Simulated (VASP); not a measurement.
# TbSe (Fm-3m) in VASP: notebook, part 8 of 8

VASP 6.6.1. The steps go on from the part before.

## 88. Equation of state, LDA, collinear spin, ferromagnetic start, 24.36 Å³/atom

File INCAR:

```
SYSTEM = TbSe
ADDGRID = .False.
ALGO = Normal
EDIFF = 1E-6
ENCUT = 520
GGA = CA
ISIF = 2
ISMEAR = 0
ISPIN = 2
LASPH = .True.
LCHARG = .False.
LMAXMIX = 6
LORBIT = 11
LREAL = Auto
LWAVE = .False.
MAGMOM = 6 0
NELM = 100
PREC = Accurate
SIGMA = 0.05
```

File KPOINTS:

```
k-points
0
Gamma
  7 7 7
  0 0 0
```

File POSCAR:

```
TbSe
1.0
    0.0000000000      2.8989226405      2.8989226405
    2.8989226405      0.0000000000      2.8989226405
    2.8989226405      2.8989226405      0.0000000000
Tb Se
1 1
Direct
    0.0000000000      0.0000000000      0.0000000000
    0.5000000000      0.5000000000      0.5000000000
```

The run is started by

```console
$ cat potpaw_PBE.64/Tb/POTCAR potpaw_PBE.64/Se/POTCAR > POTCAR
$ mpirun -np 1 vasp_std > vasp.out
```

Wall time 1.7 min (1 thread of Intel Xeon 6975P-C (Granite Rapids), shared host); peak memory 0.18 GiB.

The run converged, but some of its settings lie outside the range that counts as converged, so its numbers aren't taken as properties of the crystal.

What came out:

- Free energy: -17.8026 eV
- Pressure: -4.5 GPa
- Band gap on the k mesh: none (metal or under the smearing width)
- Net moment: 5.59 μB per cell
- Site moments: Tb +5.52; Se -0.02 μB
- Valence electrons inside the program's atomic spheres: Tb 16.35; Se 3.93

Caveat: the magnetic or orbital state may not be the lowest; the PAW data sets were made with another functional, which shifts forces and pressure a little; spin-orbit coupling is left out, which moves the levels of the heavy elements; without U or exact exchange the f levels are misplaced, which can shift volumes.

## 89. Equation of state, LDA, collinear spin, ferromagnetic start, 22.94 Å³/atom

Changes to INCAR since step 88:

```diff
@@ -3,3 +3,3 @@
 ALGO = Normal
-EDIFF = 1E-6
+EDIFF = 1E-4
 ENCUT = 520
@@ -13,3 +13,3 @@
 LORBIT = 11
-LREAL = Auto
+LREAL = .False.
 LWAVE = .False.
```

KPOINTS is that of step 88.

File POSCAR:

```
TbSe
1.0
    0.0000000000      2.8415030680      2.8415030680
    2.8415030680      0.0000000000      2.8415030680
    2.8415030680      2.8415030680      0.0000000000
Tb Se
1 1
Direct
    0.0000000000      0.0000000000      0.0000000000
    0.5000000000      0.5000000000      0.5000000000
```

The run is started by

```console
$ cat potpaw_PBE.64/Tb/POTCAR potpaw_PBE.64/Se/POTCAR > POTCAR
$ mpirun -np 1 vasp_std > vasp.out
```

Run time: 33 s. Hardware: 1 thread of Intel Xeon 6975P-C (Granite Rapids), shared host; peak memory 0.19 GiB.

The run converged, but some of its settings lie outside the range that counts as converged, so its numbers aren't taken as properties of the crystal.

Results:

| Item | Value |
| --- | --- |
| Free energy | -17.8518 eV |
| Pressure | 0.0 GPa |
| Band gap on the k mesh | none (metal or under the smearing width) |
| Net moment | 5.60 μB per cell |
| Site moments | Tb +5.54; Se -0.01 μB |
| Valence electrons inside the program's atomic spheres | Tb 16.38; Se 3.97 |

Caveat: the magnetic or orbital state may not be the lowest; the PAW data sets were made with another functional, which shifts forces and pressure a little; spin-orbit coupling is left out, which moves the levels of the heavy elements; without U or exact exchange the f levels are misplaced, which can shift volumes.

## 90. Equation of state, LDA, collinear spin, ferromagnetic start, 24.36 Å³/atom

INCAR is that of step 89.

KPOINTS is that of step 89.

File POSCAR:

```
TbSe
1.0
    0.0000000000      2.8989226405      2.8989226405
    2.8989226405      0.0000000000      2.8989226405
    2.8989226405      2.8989226405      0.0000000000
Tb Se
1 1
Direct
    0.0000000000      0.0000000000      0.0000000000
    0.5000000000      0.5000000000      0.5000000000
```

Potentials or basis: VASP PAW PBE potentials, release 64 (Tb, Se).

The run is started by

```console
$ cat potpaw_PBE.64/Tb/POTCAR potpaw_PBE.64/Se/POTCAR > POTCAR
$ mpirun -np 1 vasp_std > vasp.out
```

It took 26 s on 1 thread of Intel Xeon 6975P-C (Granite Rapids), shared host; peak memory 0.19 GiB.

These settings aren't checked as converged: the numbers below hold their error.

Results:

```yaml
Free_energy: -17.8027 eV
Pressure: -3.5 GPa
Band_gap_on_the_k_mesh: none (metal or under the smearing width)
Net_moment: 5.61 μB per cell
Site_moments: Tb +5.52; Se -0.01 μB
Valence_electrons_inside_the_program's_atomic_spheres: Tb 16.35; Se 3.94
```

Caveat: the magnetic or orbital state may not be the lowest; the PAW data sets were made with another functional, which shifts forces and pressure a little; spin-orbit coupling is left out, which moves the levels of the heavy elements; without U or exact exchange the f levels are misplaced, which can shift volumes.

## 91. Equation of state, LDA, collinear spin, ferromagnetic start, 22.94 Å³/atom

Changes to INCAR since step 90:

```diff
@@ -3,4 +3,4 @@
 ALGO = Normal
-EDIFF = 1E-4
-ENCUT = 520
+EDIFF = 1E-6
+ENCUT = 460
 GGA = CA
```

File KPOINTS:

```
k-points
0
Gamma
  8 8 8
  0 0 0
```

File POSCAR:

```
TbSe
1.0
    0.0000000000      2.8415030680      2.8415030680
    2.8415030680      0.0000000000      2.8415030680
    2.8415030680      2.8415030680      0.0000000000
Tb Se
1 1
Direct
    0.0000000000      0.0000000000      0.0000000000
    0.5000000000      0.5000000000      0.5000000000
```

The run is started by

```console
$ cat potpaw_PBE.64/Tb/POTCAR potpaw_PBE.64/Se/POTCAR > POTCAR
$ mpirun -np 1 vasp_std > vasp.out
```

Wall time 47 s (1 thread of Intel Xeon 6975P-C (Granite Rapids), shared host); peak memory 0.18 GiB.

The run converged, but some of its settings lie outside the range that counts as converged, so its numbers aren't taken as properties of the crystal.

Results:

```
Free energy                                           : -17.8485 eV
Pressure                                              : -0.8 GPa
Band gap on the k mesh                                : none (metal or under the smearing width)
Net moment                                            : 5.53 μB per cell
Site moments                                          : Tb +5.52; Se -0.02 μB
Valence electrons inside the program's atomic spheres : Tb 16.38; Se 3.97
```

Caveat: the magnetic or orbital state may not be the lowest; the PAW data sets were made with another functional, which shifts forces and pressure a little; spin-orbit coupling is left out, which moves the levels of the heavy elements; without U or exact exchange the f levels are misplaced, which can shift volumes.

## 92. Equation of state, LDA, collinear spin, ferromagnetic start, 24.36 Å³/atom

INCAR is that of step 91.

KPOINTS is that of step 91.

File POSCAR:

```
TbSe
1.0
    0.0000000000      2.8989226405      2.8989226405
    2.8989226405      0.0000000000      2.8989226405
    2.8989226405      2.8989226405      0.0000000000
Tb Se
1 1
Direct
    0.0000000000      0.0000000000      0.0000000000
    0.5000000000      0.5000000000      0.5000000000
```

The run is started by

```console
$ cat potpaw_PBE.64/Tb/POTCAR potpaw_PBE.64/Se/POTCAR > POTCAR
$ mpirun -np 1 vasp_std > vasp.out
```

It took 48 s on 1 thread of Intel Xeon 6975P-C (Granite Rapids), shared host; peak memory 0.19 GiB.

The run converged, but some of its settings lie outside the range that counts as converged, so its numbers aren't taken as properties of the crystal.

What came out:

```yaml
Free_energy: -17.8005 eV
Pressure: -4.9 GPa
Band_gap_on_the_k_mesh: none (metal or under the smearing width)
Net_moment: 5.50 μB per cell
Site_moments: Tb +5.49; Se -0.02 μB
Valence_electrons_inside_the_program's_atomic_spheres: Tb 16.35; Se 3.93
```

Caveat: the magnetic or orbital state may not be the lowest; the PAW data sets were made with another functional, which shifts forces and pressure a little; spin-orbit coupling is left out, which moves the levels of the heavy elements; without U or exact exchange the f levels are misplaced, which can shift volumes.

## 93. Equation of state, LDA, collinear spin, ferromagnetic start, 22.94 Å³/atom

Changes to INCAR since step 92:

```diff
@@ -4,3 +4,3 @@
 EDIFF = 1E-6
-ENCUT = 460
+ENCUT = 650
 GGA = CA
```

File KPOINTS:

```
k-points
0
Gamma
  7 7 7
  0 0 0
```

File POSCAR:

```
TbSe
1.0
    0.0000000000      2.8415030680      2.8415030680
    2.8415030680      0.0000000000      2.8415030680
    2.8415030680      2.8415030680      0.0000000000
Tb Se
1 1
Direct
    0.0000000000      0.0000000000      0.0000000000
    0.5000000000      0.5000000000      0.5000000000
```

Potentials or basis: VASP PAW PBE potentials, release 64 (Tb, Se).

The run is started by

```console
$ cat potpaw_PBE.64/Tb/POTCAR potpaw_PBE.64/Se/POTCAR > POTCAR
$ mpirun -np 1 vasp_std > vasp.out
```

Wall time 76 s (1 thread of Intel Xeon 6975P-C (Granite Rapids), shared host); peak memory 0.22 GiB.

The run converged, but some of its settings lie outside the range that counts as converged, so its numbers aren't taken as properties of the crystal.

Results:

| Property | Result |
| --- | --- |
| Free energy | -17.8560 eV |
| Pressure | -0.7 GPa |
| Band gap on the k mesh | none (metal or under the smearing width) |
| Net moment | 5.59 μB per cell |
| Site moments | Tb +5.54; Se -0.01 μB |
| Valence electrons inside the program's atomic spheres | Tb 16.38; Se 3.97 |

Caveat: the magnetic or orbital state may not be the lowest; the PAW data sets were made with another functional, which shifts forces and pressure a little; spin-orbit coupling is left out, which moves the levels of the heavy elements; without U or exact exchange the f levels are misplaced, which can shift volumes.

## 94. Equation of state, LDA, collinear spin, ferromagnetic start, 24.36 Å³/atom

INCAR is that of step 93.

KPOINTS is that of step 93.

File POSCAR:

```
TbSe
1.0
    0.0000000000      2.8989226405      2.8989226405
    2.8989226405      0.0000000000      2.8989226405
    2.8989226405      2.8989226405      0.0000000000
Tb Se
1 1
Direct
    0.0000000000      0.0000000000      0.0000000000
    0.5000000000      0.5000000000      0.5000000000
```

The run is started by

```console
$ cat potpaw_PBE.64/Tb/POTCAR potpaw_PBE.64/Se/POTCAR > POTCAR
$ mpirun -np 1 vasp_std > vasp.out
```

It took 44 s on 1 thread of Intel Xeon 6975P-C (Granite Rapids), shared host; peak memory 0.22 GiB.

The run converged, but some of its settings lie outside the range that counts as converged, so its numbers aren't taken as properties of the crystal.

What came out:

* Free energy: -17.8047 eV
* Pressure: -4.6 GPa
* Band gap on the k mesh: none (metal or under the smearing width)
* Net moment: 5.59 μB per cell
* Site moments: Tb +5.53; Se -0.02 μB
* Valence electrons inside the program's atomic spheres: Tb 16.35; Se 3.93

Caveat: the magnetic or orbital state may not be the lowest; the PAW data sets were made with another functional, which shifts forces and pressure a little; spin-orbit coupling is left out, which moves the levels of the heavy elements; without U or exact exchange the f levels are misplaced, which can shift volumes.

## 95. Equation of state, LDA, collinear spin, ferromagnetic start, 22.94 Å³/atom

Changes to INCAR since step 94:

```diff
@@ -4,3 +4,3 @@
 EDIFF = 1E-6
-ENCUT = 650
+ENCUT = 520
 GGA = CA
```

File KPOINTS:

```
k-points
0
Gamma
  8 8 8
  0 0 0
```

File POSCAR:

```
TbSe
1.0
    0.0000000000      2.8415030680      2.8415030680
    2.8415030680      0.0000000000      2.8415030680
    2.8415030680      2.8415030680      0.0000000000
Tb Se
1 1
Direct
    0.0000000000      0.0000000000      0.0000000000
    0.5000000000      0.5000000000      0.5000000000
```

The run is started by

```console
$ cat potpaw_PBE.64/Tb/POTCAR potpaw_PBE.64/Se/POTCAR > POTCAR
$ mpirun -np 1 vasp_std > vasp.out
```

It took 67 s on 1 thread of Intel Xeon 6975P-C (Granite Rapids), shared host; peak memory 0.2 GiB.

The run converged, but some of its settings lie outside the range that counts as converged, so its numbers aren't taken as properties of the crystal.

Results:

```yaml
Free_energy: -17.8502 eV
Pressure: -0.5 GPa
Band_gap_on_the_k_mesh: none (metal or under the smearing width)
Net_moment: 5.53 μB per cell
Site_moments: Tb +5.52; Se -0.02 μB
Valence_electrons_inside_the_program's_atomic_spheres: Tb 16.38; Se 3.97
```

Caveat: the magnetic or orbital state may not be the lowest; the PAW data sets were made with another functional, which shifts forces and pressure a little; spin-orbit coupling is left out, which moves the levels of the heavy elements; without U or exact exchange the f levels are misplaced, which can shift volumes.

## 96. Equation of state, LDA, collinear spin, ferromagnetic start, 24.36 Å³/atom

INCAR is that of step 95.

KPOINTS is that of step 95.

File POSCAR:

```
TbSe
1.0
    0.0000000000      2.8989226405      2.8989226405
    2.8989226405      0.0000000000      2.8989226405
    2.8989226405      2.8989226405      0.0000000000
Tb Se
1 1
Direct
    0.0000000000      0.0000000000      0.0000000000
    0.5000000000      0.5000000000      0.5000000000
```

Potentials or basis: VASP PAW PBE potentials, release 64 (Tb, Se).

The run is started by

```console
$ cat potpaw_PBE.64/Tb/POTCAR potpaw_PBE.64/Se/POTCAR > POTCAR
$ mpirun -np 1 vasp_std > vasp.out
```

It took 2.3 min on 1 thread of Intel Xeon 6975P-C (Granite Rapids), shared host; peak memory 0.21 GiB.

The run converged, but some of its settings lie outside the range that counts as converged, so its numbers aren't taken as properties of the crystal.

Results:

```
Free energy                                           : -17.7982 eV
Pressure                                              : -4.4 GPa
Band gap on the k mesh                                : none (metal or under the smearing width)
Net moment                                            : 5.54 μB per cell
Site moments                                          : Tb +5.50; Se -0.02 μB
Valence electrons inside the program's atomic spheres : Tb 16.35; Se 3.93
```

Caveat: the magnetic or orbital state may not be the lowest; the PAW data sets were made with another functional, which shifts forces and pressure a little; spin-orbit coupling is left out, which moves the levels of the heavy elements; without U or exact exchange the f levels are misplaced, which can shift volumes.

## 97. For comparison

An earlier run on the cell as given: functional PBE; potentials or basis VASP PAW PBE potentials, release 64 (Tb, Se); cutoff 520 eV; k mesh 8 × 8 × 8; occupations fermi-dirac, width 0.05 eV; collinear spin, ferromagnetic start; starting moments [6.0, 0.0] μB.

- Pressure: 4.5 GPa
- Band gap on the k mesh: none (metal or under the smearing width)
- Net moment: 5.60 μB per cell
- Site moments: Tb +5.52; Se -0.02 μB
- Valence electrons inside the program's atomic spheres: Tb 16.39; Se 3.97
